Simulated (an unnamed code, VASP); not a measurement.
# GaAs: VASP beside the unnamed code

Wanted: the spread between two codes on one cell, functional and k mesh.

Program: the unnamed code. Level of theory: plane waves, with VASP 6.6.1 beside it; band structure at LDA and single point at LDA. Results are calculated unless marked as measured.

**1. The structure**

The structure is hexagonal, space group P6_3mc (No. 186). Conventional cell: a = 3.994 Å, b = 3.994 Å, c = 6.586 Å, α = 90.00°, β = 90.00°, γ = 120.00°. Nearest to As lie 4 Ga at 2.45 to 2.46 Å. Nearest to Ga lie 4 As at 2.45 to 2.46 Å. Farther neighbours are not listed.

**2. The unnamed code: band structure, LDA**

The unnamed code runs on its default PAW (the set named soft_2) files.

Levels along a path test the potential and the projectors away from the mesh points.

Contents of input.yaml:

```yaml
crystal:
  lattice:
    - [3.9935904432, 0.0, 0.0]
    - [-1.9967952216, 3.4585507761, 0.0]
    - [0.0, 0.0, 6.58610919]
  atoms:
    - { symbol: As, position: [0.6666666667, 0.3333333333, 0.8740159] }
    - { symbol: As, position: [0.3333333333, 0.6666666667, 0.3740159] }
    - { symbol: Ga, position: [0.6666666667, 0.3333333333, 0.4999841] }
    - { symbol: Ga, position: [0.3333333333, 0.6666666667, 0.9999841] }
hamiltonian:
  xc: lda
  pseudopotentials: { kind: paw }
kpoints:
  mp_grid: { grid: [3, 3, 2] }
  band_path:
    path:
      - [0.0, 0.0, 0.0]
      - [0.13636, 0.0, 0.0]
      - [0.31818, 0.0, 0.0]
      - [0.5, 0.0, 0.0]
      - [0.4697, 0.06061, 0.0]
      - [0.40909, 0.18182, 0.0]
      - [0.34848, 0.30303, 0.0]
      - [0.30303, 0.30303, 0.0]
      - [0.18182, 0.18182, 0.0]
      - [0.06061, 0.06061, 0.0]
      - [0.0, 0.0, 0.0]
      - [0.0, 0.0, 0.18182]
      - [0.0, 0.0, 0.36364]
      - [0.0, 0.0, 0.5]
      - [0.13636, 0.0, 0.5]
      - [0.31818, 0.0, 0.5]
      - [0.5, 0.0, 0.5]
      - [0.4697, 0.06061, 0.5]
      - [0.40909, 0.18182, 0.5]
      - [0.34848, 0.30303, 0.5]
      - [0.30303, 0.30303, 0.5]
      - [0.18182, 0.18182, 0.5]
      - [0.06061, 0.06061, 0.5]
      - [0.5, 0.0, 0.5]
      - [0.5, 0.0, 0.31818]
      - [0.5, 0.0, 0.13636]
      - [0.5, 0.0, 0.0]
      - [0.33333, 0.33333, 0.13636]
      - [0.33333, 0.33333, 0.31818]
      - [0.33333, 0.33333, 0.5]
    npoints: 1
scf:
  occupations: { method: gaussian, width: 0.01 }
  n_extra_bands: 8
output:
  forces: true
  stress: true
  eigenvalues: true
```

Command:

```console
$ dft run input.yaml --threads 2 --pin off --max-ram 4608MiB --backend cpu --events-out ev --progress --plain --runs-dir out
```

Numbers of over 12 decimals in the logs are rounded to 6 here.

Output:

```text
scf.n_extra_bands = 8 over 28 filled bands (N_el = 56.0): the run solves 36 bands
Engine: dft, aarch64-unknown-linux-gnu
Pseudopotentials: kind: paw
Pseudopotential: As, paw, valence charge 15, recommended cutoff 420 eV (normal), As.paw
Pseudopotential: Ga, paw, valence charge 13, recommended cutoff 420 eV (normal), Ga.paw
Functional definition: SPW92
  exchange = slater_x
  correlation = pw_c
Crystal: 4 atoms, lattice volume = 90.968 Å³
Basis set: ecut = 420 eV, 1763 PW (Γ)
Bands: 36, of which v1, the nominal top of the filled ones, is band 28 counted from 1 (27 counted from 0)
Symmetry: 12 space group operations
Space group: P63mc (ITA 186), of the structure as read, at distance tolerance 4.5e-5 Å
k-points: 6 of 18
Non-local potential: As, projectors of the file, l = 0: 2, l = 1: 2, l = 2: 3, l = 3: 1
Non-local potential: Ga, projectors of the file, l = 0: 2, l = 1: 2, l = 2: 3, l = 3: 1
PAW form: soft (Blöchl's): semilocal exchange-correlation on the pseudo side does not see the compensation charge
PAW frozen core: As, regenerated for the run's functional, and the local potential with it (the file was generated under x = pbe(κ = 0.804, μ = 0.219515), c = pbe(β = 0.066725))
PAW frozen core: Ga, regenerated for the run's functional, and the local potential with it (the file was generated under x = pbe(κ = 0.804, μ = 0.219515), c = pbe(β = 0.066725))
PAW one-centre angular grid: As, 590 points (default); XC on 64 Gauss nodes
PAW one-centre angular grid: Ga, 590 points (default); XC on 64 Gauss nodes
Initial density: superposition of atomic densities (neutral atoms: chi_scale 0, normalization atom), corrected by the library's trained network
Initial wavefunctions: pseudopotential atomic-orbital guess
Functional: x = slater, c = lda
SCF iter   1: F=—  HF=-16961.917388 eV  |F-HF|=—  |Δ(HF+E_count)|=         —  Δρ=4.60e-3  dr2=1.31e-2  ethr=1.77e-3  ⟨swp⟩=6.0  Hψ=771  notcnv=0
preconditioner: auto → Resta (q_TF=auto, 2.516 Å⁻¹)  ε∞=3.3  [insulator: Δε(μ)=0.216 eV  Ē_g=15.464 eV  σ=0.010 eV  W_gap=1.00  n_scr=22 (ndim 8)  ℏωp=23.4 eV  f_vac=0.083  D(μ)=0.00/eV (n_scr^D=0)  ε∞_Penn≈3.3]
SCF iter   2: F=—  HF=-16961.910907 eV  |F-HF|=—  |Δ(HF+E_count)|=   6.48e-3  Δρ=2.52e-3  dr2=4.22e-3  ethr=2.35e-5  ⟨swp⟩=3.0  Hψ=430  notcnv=0  defer=17
SCF iter   3: F=—  HF=-16961.909541 eV  |F-HF|=—  |Δ(HF+E_count)|=   1.37e-3  Δρ=3.26e-4  dr2=9.69e-5  ethr=7.54e-6  ⟨swp⟩=2.0  Hψ=278  notcnv=0  defer=17
SCF iter   4: F=—  HF=-16961.909528 eV  |F-HF|=—  |Δ(HF+E_count)|=   1.32e-5  Δρ=1.43e-4  dr2=1.92e-5  ethr=1.73e-7  ⟨swp⟩=2.0  Hψ=380  notcnv=0  defer=17
SCF iter   5: F=—  HF=-16961.909515 eV  |F-HF|=—  |Δ(HF+E_count)|=   1.32e-5  Δρ=5.75e-5  dr2=3.14e-6  ethr=3.43e-8  ⟨swp⟩=2.0  Hψ=367  notcnv=0  defer=17
SCF iter   6: F=—  HF=-16961.909515 eV  |F-HF|=—  |Δ(HF+E_count)|=   1.92e-7  Δρ=2.40e-5  dr2=4.69e-7  ethr=5.62e-9  ⟨swp⟩=2.3  Hψ=342  notcnv=0  defer=17
SCF iter   7: F=-16961.909515 eV  HF=-16961.909515 eV  |F-HF|=5.09e-8  |Δ(HF+E_count)|=   2.15e-7  Δρ=9.45e-6  dr2=6.39e-8  ethr=1.79e-10  ⟨swp⟩=8.2  Hψ=974  notcnv=0
SCF 1 converged in 7 iterations: F = -16961.909515 eV  dr2 = 6.39e-8
  greatest PAW one-centre occupation: 0.999 electrons in one spin orbital (limit 2), on the As atom at site 1 (counted from 0), in its partial waves of l = 2
NSCF: frozen V_eff on 30 k-points
SCF converged after 7 iterations
Free energy (F): -16961.909515 eV
Harris-Foulkes:  -16961.909515 eV  (|F-HF|=5.09e-8)
Internal energy: -16961.909515 eV  (E = F + TS)
E sigma→0 (E₀):  -16961.909515 eV
Fermi energy:    8.050607 eV
--- Per-component energies (eV) ---
  E_band       = -648.271636
  E_kinetic    = 441.312363
  E_local      = -7892.753017  (includes V_loc(G=0)·N_el)
  E_nonlocal   = -475.863897
  E_hartree    = 3966.796306
  E_xc         = -295.249901
  E_vxc        = -276.139552  (∫ρ·V_xc dr)
  E_paw        = -7335.611829  (= ΣΔE_a)
  E_vpaw       = -378.436205  (= ΣTr[D̂ρ^β])
  E_aug_tail   = -0.000260  (compensation charges beyond the density's cutoff)
  E_ewald      = -5378.146699
  E_core_change = 7.607420  (= ΣΔE_core)
  E_smearing   = -0.000000  (= −TS)
  E_closure    = 0.000000  (closes the sum)
  Σ components = -16961.909515   (vs F -16961.909515, Δ=0.00e0)
--- Forces (eV/Å), atoms counted from 1 ---
  atom   1  As     0.00000000     0.00000000    -0.04152888
  atom   2  As     0.00000000    -0.00000000    -0.04152888
  atom   3  Ga     0.00000000     0.00000000     0.04155388
  atom   4  Ga     0.00000000    -0.00000000     0.04155388
  max |Σ_I F_I| component: 5.00e-5 eV/Å
--- Stress (GPa, compression-positive) ---
       -0.796955       0.000000       0.000000
       -0.000000      -0.796955       0.000000
        0.000000       0.000000      -3.861876
  P = ⅓ Tr σ = -1.8186 GPa (-18.186 kbar)
--- Band table (eV; the first three rows and the last of 6) ---
  k-point 0: bands = [... 24 lower, 6.6856, 7.7413, 7.9439, 7.9439, 8.1570, 8.4356, 11.3263, 11.3263, ... 4 higher]
  k-point 1: bands = [... 24 lower, 7.2254, 7.2254, 7.2254, 7.2254, 9.1659, 9.1659, 12.1501, 12.1501, ... 4 higher]
  k-point 2: bands = [... 24 lower, 3.6490, 5.4789, 6.2674, 6.9644, 9.3078, 10.1585, 11.7876, 12.4210, ... 4 higher]
  k-point 5: bands = [... 24 lower, 4.0415, 4.0415, 6.1679, 6.1679, 9.8457, 9.8457, 12.5326, 12.5326, ... 4 higher]
```

The job ended after 3.7 s (2 threads of Arm Neoverse V2, shared host; peak memory 0.33 GiB; 6.5 s of CPU time).

**3. VASP: band structure, LDA**

The same cell, functional (in two slightly different forms), mesh and smearing now go to VASP, with its own data sets and cutoff.

Lines of VASP's logs that name or quote its potential files are left out.

Contents of INCAR:

```
SYSTEM = GaAs
PREC = Accurate
ENCUT = 430
EDIFF = 1E-08
NELM = 100
ISMEAR = 0
SIGMA = 0.01
LREAL = .FALSE.
ALGO = Normal
GGA = CA
NBANDS = 24
LORBIT = 11
LWAVE = .TRUE.
LCHARG = .FALSE.
KPAR = 2
```

Contents of POSCAR:

```
GaAs
1.0
    3.9935904432      0.0000000000      0.0000000000
   -1.9967952216      3.4585507761      0.0000000000
    0.0000000000      0.0000000000      6.5861091900
As Ga
2 2
Direct
    0.6666666667      0.3333333333      0.8740159000
    0.3333333333      0.6666666667      0.3740159000
    0.6666666667      0.3333333333      0.4999841000
    0.3333333333      0.6666666667      0.9999841000
```

Contents of KPOINTS:

```
Automatic mesh
0
Gamma
3 3 2
0 0 0
```

Contents of KPOINTS_OPT:

```
Line mode
12
Line-mode
Reciprocal
  0.00000000   0.00000000   0.00000000 GAMMA
  0.50000000   0.00000000   0.00000000 M

  0.50000000   0.00000000   0.00000000 M
  0.33333333   0.33333333   0.00000000 K

  0.33333333   0.33333333   0.00000000 K
  0.00000000   0.00000000   0.00000000 GAMMA

  0.00000000   0.00000000   0.00000000 GAMMA
  0.00000000   0.00000000   0.50000000 A

  0.00000000   0.00000000   0.50000000 A
  0.50000000   0.00000000   0.50000000 L

  0.50000000   0.00000000   0.50000000 L
  0.33333333   0.33333333   0.50000000 H

  0.33333333   0.33333333   0.50000000 H
  0.00000000   0.00000000   0.50000000 A

  0.50000000   0.00000000   0.50000000 L
  0.50000000   0.00000000   0.00000000 M

  0.33333333   0.33333333   0.00000000 K
  0.33333333   0.33333333   0.50000000 H
```

Potentials, in the order of the species: As_GW and Ga_d_GW (LDA family, release 64).

Command:

```console
$ mpirun -np 8 vasp_std
```

Output:

```text
[banner, memory and clock lines left out]
running    8 mpi-ranks, on    1 nodes
 distrk:  each k-point on    4 cores,    2 groups
 distr:  one band on    1 cores,    4 groups

 POSCAR found type information on POSCAR AsGa
 POSCAR found :  2 types and       4 ions
|                                                                             |
|           W    W    AA    RRRRR   N    N  II  N    N   GGGG   !!!           |
|           W    W   A  A   R    R  NN   N  II  NN   N  G    G  !!!           |
|           W    W  A    A  R    R  N N  N  II  N N  N  G       !!!           |
|           W WW W  AAAAAA  RRRRR   N  N N  II  N  N N  G  GGG   !            |
|           WW  WW  A    A  R   R   N   NN  II  N   NN  G    G                |
|           W    W  A    A  R    R  N    N  II  N    N   GGGG   !!!           |
|                                                                             |
|     For optimal performance we recommend to set                             |
|       NCORE = 2 up to number-of-cores-per-socket                            |
|     NCORE specifies how many cores store one orbital (NPAR=cpu/NCORE).      |
|     This setting can greatly improve the performance of VASP for DFT.       |
|     The default, NCORE=1 might be grossly inefficient on modern             |
|     multi-core architectures or massively parallel machines. Do your        |
|     Unfortunately you need to use the default for GW and RPA                |
|     calculations (for HF NCORE is supported but not extensively tested      |
|     yet).                                                                   |
|                                                                             |

 LDA part: xc-table for (Slater(with rela. corr.)+CA(PZ))
 , standard interpolation
 POSCAR, INCAR and KPOINTS ok, starting setup
 FFT: planning ... GRIDC
 FFT: planning ... GRID_SOFT
 FFT: planning ... GRID
 WAVECAR not read
 entering main loop
       N       E                     dE             d eps       ncg     rms          rms(c)
DAV:   1     0.315457819111E+03    0.31546E+03   -0.16755E+04   288   0.162E+03
DAV:   2     0.908739150575E+01   -0.30637E+03   -0.29982E+03   328   0.421E+02
DAV:   3    -0.178278125998E+02   -0.26915E+02   -0.26746E+02   384   0.150E+02
DAV:   4    -0.191316475303E+02   -0.13038E+01   -0.13032E+01   424   0.335E+01
DAV:   5    -0.191600191199E+02   -0.28372E-01   -0.28371E-01   432   0.399E+00    0.603E+00
DAV:   6    -0.187137086440E+02    0.44631E+00   -0.81510E-01   424   0.155E+01    0.340E+00
DAV:   7    -0.186171333769E+02    0.96575E-01   -0.30985E-01   408   0.348E+00    0.973E-01
DAV:   8    -0.186105501643E+02    0.65832E-02   -0.15507E-02   424   0.994E-01    0.156E-01
DAV:   9    -0.186104229541E+02    0.12721E-03   -0.26013E-03   344   0.468E-01    0.433E-02
DAV:  10    -0.186104853169E+02   -0.62363E-04   -0.15669E-04   400   0.810E-02    0.952E-03
DAV:  11    -0.186104880504E+02   -0.27336E-05   -0.97789E-06   440   0.226E-02    0.329E-03
DAV:  12    -0.186104885166E+02   -0.46619E-06   -0.17781E-06   472   0.795E-03    0.134E-03
DAV:  13    -0.186104884102E+02    0.10646E-06   -0.39627E-07   352   0.490E-03    0.177E-04
DAV:  14    -0.186104884135E+02   -0.33315E-08   -0.41159E-08   312   0.155E-03
   1 F= -.18610488E+02 E0= -.18610488E+02  d E =-.526705E-27
 Start KPOINTS_OPT (optional k-point list driver)
k-point batch [1-6\108]
       N       E                     dE             ncg
DAV:   1     0.553782453448E+03   -0.64703E+03      288
DAV:   2    -0.125365028865E+04   -0.18074E+04      328
DAV:   3    -0.141851832047E+04   -0.16487E+03      384
DAV:   4    -0.142606728256E+04   -0.75490E+01      376
DAV:   5    -0.142634519255E+04   -0.27791E+00      456
DAV:   6    -0.142635274838E+04   -0.75558E-02      376
DAV:   7    -0.142635306340E+04   -0.31502E-03      456
DAV:   8    -0.142635307429E+04   -0.10894E-04      384
DAV:   9    -0.142635307479E+04   -0.49313E-06      448
DAV:  10    -0.142635307480E+04   -0.13918E-07      296
DAV:  11    -0.142635307480E+04    0.30468E-09      288
[...]
k-point batch [103-108\108]
       N       E                     dE             ncg
DAV:   1     0.464171932714E+03   -0.60863E+04      288
DAV:   2    -0.137764199170E+04   -0.18418E+04      344
DAV:   3    -0.153489441650E+04   -0.15725E+03      376
DAV:   5    -0.154313484893E+04   -0.13483E+00      424
DAV:   6    -0.154313886110E+04   -0.40122E-02      368
DAV:   7    -0.154313898716E+04   -0.12606E-03      424
DAV:   8    -0.154313899103E+04   -0.38772E-05      392
DAV:   9    -0.154313899119E+04   -0.15890E-06      440
DAV:  10    -0.154313899119E+04   -0.11892E-08      224
 writing wavefunctions
```

Parts of OUTCAR (step 3):

```text
ion  position               nearest neighbor table
   1  0.667  0.333  0.874-   4 2.45   4 2.45   4 2.45   3 2.46
   2  0.333  0.667  0.374-   3 2.45   3 2.45   3 2.45   4 2.46
   3  0.667  0.333  0.500-   2 2.45   2 2.45   2 2.45   1 2.46
   4  0.333  0.667  1.000-   1 2.45   1 2.45   1 2.45   2 2.46

  LATTYP: Found a hexagonal cell.
 ALAT       =     3.9935904432
 C/A-ratio  =     1.6491699096

 Subroutine GETGRP returns: Found 12 space group operations
 (whereof  6 operations were pure point group operations)

The static configuration has the point symmetry C_3v.
 The point group associated with its full space group is C_6v.

 Found      6 irreducible k-points:

   k-points           NKPTS =      6   k-points in BZ     NKDIM =      6   number of bands    NBANDS=     24

   dimension x,y,z NGX =    28 NGY =   28 NGZ =   48
   dimension x,y,z NGXF=    56 NGYF=   56 NGZF=   96

   ENCUT  =  430.0 eV  31.60 Ry    5.62 a.u.   6.75  6.75 11.14*2*pi/ulx,y,z

   NELECT =      36.0000    total number of electrons

 k-points in reciprocal lattice and weights: Automatic mesh
   0.00000000  0.00000000  0.00000000       0.056
   0.33333333 -0.00000000  0.00000000       0.333
   0.33333333  0.33333333  0.00000000       0.111
   0.00000000  0.00000000  0.50000000       0.056
   0.33333333 -0.00000000  0.50000000       0.333
   0.33333333  0.33333333  0.50000000       0.111

 average (electrostatic) potential at core
       1 -53.8131       2 -53.8131       3 -67.6741       4 -67.6741

 E-fermi :   3.8798

 k-point     1 :       0.0000    0.0000    0.0000
  band No.  band energies     occupation
    ...
     14       2.5435      2.00000
     15       2.5435      2.00000
     16       3.6045      2.00000
     17       3.8054      2.00000
     18       3.8054      2.00000
     19       4.0605      0.00000
     20       4.3101      0.00000
     21       7.1747      0.00000
     22       7.1747      0.00000
     23       7.5220      0.00000
    ...

 k-point     2 :       0.3333   -0.0000    0.0000
  band No.  band energies     occupation
    ...
     14      -0.9438      2.00000
     15      -0.4983      2.00000
     16       1.3342      2.00000
     17       2.1251      2.00000
     18       2.8228      2.00000
     19       5.1664      0.00000
     20       6.0337      0.00000
     21       7.6410      0.00000
     22       8.2698      0.00000
     23       8.3975      0.00000
    ...

 k-point     3 :       0.3333    0.3333    0.0000
  band No.  band energies     occupation
    ...
     14      -2.5860      2.00000
     15      -0.7995      2.00000
     16       0.6880      2.00000
     17       0.6880      2.00000
     18       0.9350      2.00000
     19       5.8598      0.00000
     20       8.4181      0.00000
     21       8.4181      0.00000
     22       9.9212      0.00000
     23       9.9212      0.00000
    ...

  Total       -0.3995566     -0.3995566     -2.1607906      0.0000000      0.0000000      0.0000000
  in kB       -7.0372391     -7.0372391    -38.0571839      0.0000000      0.0000000      0.0000000
  external PRESSURE =     -17.3772207 kB  Pullay stress =       0.0000000 kB

  energy-cutoff  :      430.00
  volume of cell :       90.97
      direct lattice vectors                 reciprocal lattice vectors
     3.993590443  0.000000000  0.000000000     0.250401240  0.144569223  0.000000000
    -1.996795222  3.458550776  0.000000000     0.000000000  0.289138447  0.000000000
     0.000000000  0.000000000  6.586109190     0.000000000  0.000000000  0.151834713

 POSITION                                       TOTAL-FORCE (eV/Angst)
 -----------------------------------------------------------------------------------
      1.99680      1.15285      5.75636        -0.000000     -0.000000     -0.045916
     -0.00000      2.30570      2.46331         0.000000      0.000000     -0.045916
      1.99680      1.15285      3.29295         0.000000     -0.000000      0.045916
     -0.00000      2.30570      6.58600        -0.000000      0.000000      0.045916
 -----------------------------------------------------------------------------------
    total drift:                                0.000000      0.000000      0.000695

  FREE ENERGIE OF THE ION-ELECTRON SYSTEM (eV)
  ---------------------------------------------------
  free  energy   TOTEN  =       -18.6104884135 eV

  energy  without entropy=      -18.6104884135  energy(sigma->0) =      -18.61048841

 total charge
# of ion       s       p       d       tot
------------------------------------------
    1        1.183   1.602   0.029   2.814
    2        1.183   1.602   0.029   2.814
    3        0.865   0.814   9.946  11.625
    4        0.865   0.814   9.946  11.625
--------------------------------------------------
tot          4.095   4.832  19.951  28.878

[... 3 further parts left out ...]
```

The run ends at a pressure of -1.74 GPa, with forces up to 0.046 eV/Å.

**4. Side by side**

Known differences besides the PAW data sets themselves: the two LDA forms differ slightly; the data sets hold 56 valence electrons in the unnamed code (default PAW (the set named soft_2) files) and 36 in VASP; the cutoff is 420 eV in the unnamed code and 430 eV in VASP; the unnamed code makes its cores anew for this functional, VASP keeps those of its LDA data sets. Total energies have different zeros and are not compared.

The two programs side by side:

```tsv
quantity	unnamed code	VASP	difference
gap over the path points (eV)	0.213	0.255	-0.042
```

Forces (eV/Å; atoms numbered as in POSCAR):

```tsv
atom	unnamed code x, y, z	VASP x, y, z
As1	0.000, 0.000, -0.042	0.000, 0.000, -0.046
As2	0.000, 0.000, -0.042	0.000, 0.000, -0.046
Ga3	0.000, 0.000, 0.042	0.000, 0.000, 0.046
Ga4	0.000, 0.000, 0.042	0.000, 0.000, 0.046
```

Levels at points of the path, from each program's valence-band top (eV; 4 filled, then empty):

```tsv
k (reciprocal lattice)	unnamed code	VASP
0.000 0.000 0.000	-1.26 -0.20 0.00 0.00 0.21 0.49 3.38	-1.26 -0.20 0.00 0.00 0.26 0.51 3.37
0.136 0.000 0.000	-1.95 -1.62 -0.46 -0.26 1.51 1.73 3.30	-1.94 -1.62 -0.46 -0.26 1.53 1.74 3.29
0.318 0.000 0.000	-4.25 -2.41 -1.57 -0.93 1.40 2.22 3.87	-4.26 -2.42 -1.57 -0.94 1.40 2.23 3.86
0.500 0.000 0.000	-4.17 -2.74 -2.47 -1.24 1.15 2.13 3.66	-4.17 -2.75 -2.48 -1.24 1.15 2.14 3.65
0.470 0.061 0.000	-4.16 -2.90 -2.49 -1.43 1.43 2.39 3.41	-4.16 -2.91 -2.49 -1.44 1.42 2.40 3.40
0.409 0.182 0.000	-4.23 -3.46 -2.62 -2.32 2.55 3.06 3.64	-4.24 -3.46 -2.63 -2.33 2.54 3.06 3.65
0.348 0.303 0.000	-4.57 -3.23 -2.98 -2.84 2.09 4.49 4.62	-4.58 -3.24 -2.99 -2.85 2.07 4.51 4.63
0.303 0.303 0.000	-4.51 -3.39 -2.82 -2.79 2.14 4.32 4.63	-4.53 -3.40 -2.83 -2.79 2.13 4.34 4.64
0.182 0.182 0.000	-4.08 -3.10 -1.52 -1.40 2.85 2.94 3.65	-4.08 -3.10 -1.53 -1.41 2.86 2.94 3.64
0.061 0.061 0.000	-1.60 -1.38 -0.34 -0.19 1.37 1.42 3.17	-1.59 -1.37 -0.34 -0.19 1.39 1.43 3.16
```

The forces differ by 2.5 meV/Å r.m.s., which is 9.5 % of the r.m.s. force of 0.03 eV/Å (both taken over all components). Among the levels compared (up to four filled and three empty ones at each point), filled levels agree within 16 meV and empty ones within 42 meV.

**5. Further runs**

An all-electron run, which needs no data sets, serves as referee.

```tsv
run	difference in gap over the path points (eV)
as above	-0.042
The unnamed code's all-electron LAPW method	-0.044
```

The further unnamed-code run took 27 s on 2 threads of Arm Neoverse V2, shared host.

(Continued in part 2 of 2.)

[Lines on the potential files, build, host, timing and source positions are cut from VASP's logs without a mark.]

[Logs are printed without paths, hosts, clocks, repeated set-up lines and the standing remarks that a program may print on its own settings, such as how far it seeks lower states.]

[Hosts, paths, dates, database ids (printed as entryN), source tags and the programs' standing remarks are cut or masked in the printed files.]
